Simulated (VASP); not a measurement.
# Settings for La₂O₃: band structure

La₂O₃, P321 (no. 150), 5 atoms in the cell. PBE; PAW potentials La, O (PBE set). VASP 6.6.1.

Wanted: band energies at the path's corners within 0.02 eV; smallest gap over path and mesh within 0.01 eV.

What the run is for: bands; Accuracy asked: standard; Route: fixed density (ICHARG 11).

Band energies at the path's corners: counted from the valence top.

POSCAR:
```
La2O3
1.0
    6.3702727145      0.0000000000      0.0000000000
   -3.1851363572      5.5168179998      0.0000000000
    0.0000000000      0.0000000000      3.2898942108
La O
2 3
Direct
    0.6666666667      0.3333333333      0.4981030000
    0.3333333333      0.6666666667      0.5018970000
    0.5046070000      0.0000000000      0.0000000000
    0.0000000000      0.5046070000      0.0000000000
    0.4953930000      0.4953930000      0.0000000000
```

The series start from Plane-wave cutoff (eV): 460; k-point mesh: 3 × 3 × 6; k points a path segment: 12; Electronic threshold (eV): 1e-6; Precision mode (PREC): Accurate; Bands in all (NBANDS): 35; Aspherical gradient terms in the spheres (LASPH): yes; Highest l that the mixer handles (LMAXMIX): 6. Each series keeps the choices made before it, and each single choice may use up half of a tolerance. Times cover all steps of a run.

## Plane-wave cutoff (eV)

| Plane-wave cutoff (eV) | Band energies at the path's corners, largest deviation (eV) | Smallest gap over path and mesh (eV) | Time (s) |
|---|---|---|---|
| 320 | 0.042 | 1.661 | 189 |
| 400 | 0.010 | 1.653 | 267 |
| 460 | 0.001 | 1.643 | 300 |
| 520 | 0.002 | 1.642 | 317 |
| 640 (reference) | 0.000 | 1.644 | 727 |

Chosen: 460, the loosest value from which every tighter one stays within half of the tolerance.

## k-point mesh

| k-point mesh | Band energies at the path's corners, largest deviation (eV) | Smallest gap over path and mesh (eV) | Time (s) |
|---|---|---|---|
| 2 × 2 × 2 | 0.019 | 1.636 | 292 |
| 2 × 2 × 3 | 0.006 | 1.637 | 262 |
| 2 × 2 × 4 | 0.004 | 1.639 | 282 |
| 3 × 3 × 4 | 0.002 | 1.642 | 286 |
| 3 × 3 × 6 | 0.000 | 1.643 | 300 |
| 4 × 4 × 7 | 0.000 | 1.643 | 311 |
| 5 × 5 × 8 (reference) | 0.000 | 1.643 | 341 |

Chosen: 2 × 2 × 4.

## Electronic threshold (eV)

| Electronic threshold (eV) | Band energies at the path's corners, largest deviation (eV) | Smallest gap over path and mesh (eV) | Time (s) |
|---|---|---|---|
| 0.001 | 0.007 | 1.626 | 98 |
| 0.0001 | 0.004 | 1.637 | 122 |
| 1e-5 | 0.000 | 1.639 | 147 |
| 1e-6 | 0.000 | 1.639 | 134 |
| 1e-7 (reference) | 0.000 | 1.639 | 158 |

Chosen: 0.0001.

## Precision mode (PREC)

| Precision mode (PREC) | Band energies at the path's corners, largest deviation (eV) | Smallest gap over path and mesh (eV) | Time (s) |
|---|---|---|---|
| SingleN | 0.018 | 1.628 | 87 |
| Normal | 0.001 | 1.637 | 93 |
| Accurate (reference) | 0.000 | 1.637 | 122 |

Chosen: Normal.

## Bands in all (NBANDS)

| Bands in all (NBANDS) | Band energies at the path's corners, largest deviation (eV) | Smallest gap over path and mesh (eV) | Time (s) |
|---|---|---|---|
| 22 | 0.080 | 1.639 | 55 |
| 23 | 0.034 | 1.640 | 53 |
| 24 | 0.014 | 1.639 | 53 |
| 26 | 0.004 | 1.640 | 56 |
| 35 | 0.002 | 1.637 | 93 |
| 45 (reference) | 0.000 | 1.637 | 105 |

Chosen: 26.

## Aspherical gradient terms in the spheres (LASPH)

| Aspherical gradient terms in the spheres (LASPH) | Band energies at the path's corners, largest deviation (eV) | Smallest gap over path and mesh (eV) | Time (s) |
|---|---|---|---|
| yes | 0.000 | 1.640 | 56 |
| no | 0.003 | 1.638 | 66 |

Chosen: yes; no other choice that stays within half of the tolerance saves 30 % of the time.

## Highest l that the mixer handles (LMAXMIX)

| Highest l that the mixer handles (LMAXMIX) | Band energies at the path's corners, largest deviation (eV) | Smallest gap over path and mesh (eV) | Time (s) |
|---|---|---|---|
| 6 | 0.000 | 1.640 | 56 |
| 4 | 0.000 | 1.640 | 71 |
| 2 | 0.004 | 1.640 | 68 |

Chosen: 6.

Also changed on the way, by series that aren't shown: k points a path segment: 5.

## All choices together

| Input | Band energies at the path's corners, largest deviation (eV) | Smallest gap over path and mesh (eV) | Time (s) |
|---|---|---|---|
| the program's defaults (naive) | 0.009 | 1.648 | 104 |
| chosen settings | 0.004 | 1.640 | 56 |
| reference settings throughout | 0.000 | 1.644 | 1967 |

The tolerance is met.

## The input

INCAR.step1:
```
  GGA = PE
  ISMEAR = 0
  SIGMA = 0.03
  LWAVE = False
  LCHARG = True
  NBANDS = 26
  PREC = Normal
  LASPH = True
  LREAL = False
  ALGO = Normal
  EDIFF = 1E-4
  NELM = 200
  GGA_COMPAT = False
  ENCUT = 460
  EFERMI = MIDGAP
  LMAXMIX = 6
```

INCAR.step2, as INCAR.step1 but for:
```
- LCHARG = True
+ LCHARG = False
+ ICHARG = 11
```

KPOINTS.step1:
```
Automatic mesh
0
Gamma
  2 2 4
  0 0 0
```

KPOINTS.step2:
```
path GMKGALHA,LM,KH
5
line-mode
reciprocal
 0.0000000000  0.0000000000  0.0000000000  G
 0.5000000000  0.0000000000  0.0000000000  M

 0.5000000000  0.0000000000  0.0000000000  M
 0.3333333333  0.3333333333  0.0000000000  K

 0.3333333333  0.3333333333  0.0000000000  K
 0.0000000000  0.0000000000  0.0000000000  G

 0.0000000000  0.0000000000  0.0000000000  G
 0.0000000000  0.0000000000  0.5000000000  A

 0.0000000000  0.0000000000  0.5000000000  A
 0.5000000000  0.0000000000  0.5000000000  L

 0.5000000000  0.0000000000  0.5000000000  L
 0.3333333333  0.3333333333  0.5000000000  H

 0.3333333333  0.3333333333  0.5000000000  H
 0.0000000000  0.0000000000  0.5000000000  A

 0.5000000000  0.0000000000  0.5000000000  L
 0.5000000000  0.0000000000  0.0000000000  M

 0.3333333333  0.3333333333  0.0000000000  K
 0.3333333333  0.3333333333  0.5000000000  H
```

Commands (each step's output is kept before the next begins):
```
cat potpaw_PBE.64/La/POTCAR potpaw_PBE.64/O/POTCAR > POTCAR
cp INCAR.step1 INCAR
cp KPOINTS.step1 KPOINTS
mpirun -np 1 vasp_std > vasp.out
cp INCAR.step2 INCAR
cp KPOINTS.step2 KPOINTS
mpirun -np 1 vasp_std > vasp.out
```

The naive input happens to agree within the tolerance here, in 104 s.

Limits: PBE gaps are mostly well below measured ones.

The chosen input took VASP 6.6.1 56 s on 1 core (Intel Xeon Platinum 8259CL @ 2.50GHz (Skylake/Cascade Lake)), a shared host.

## An input that fails: fixed density asked without a density file

VASP's message: ERROR: charge density could not be read from file CHGCAR for ICHARG>10.

Changes against the starting input:
```
- LCHARG = True
- NELM = 200
+ LCHARG = False
+ NELM = 72
+ ICHARG = 11
```
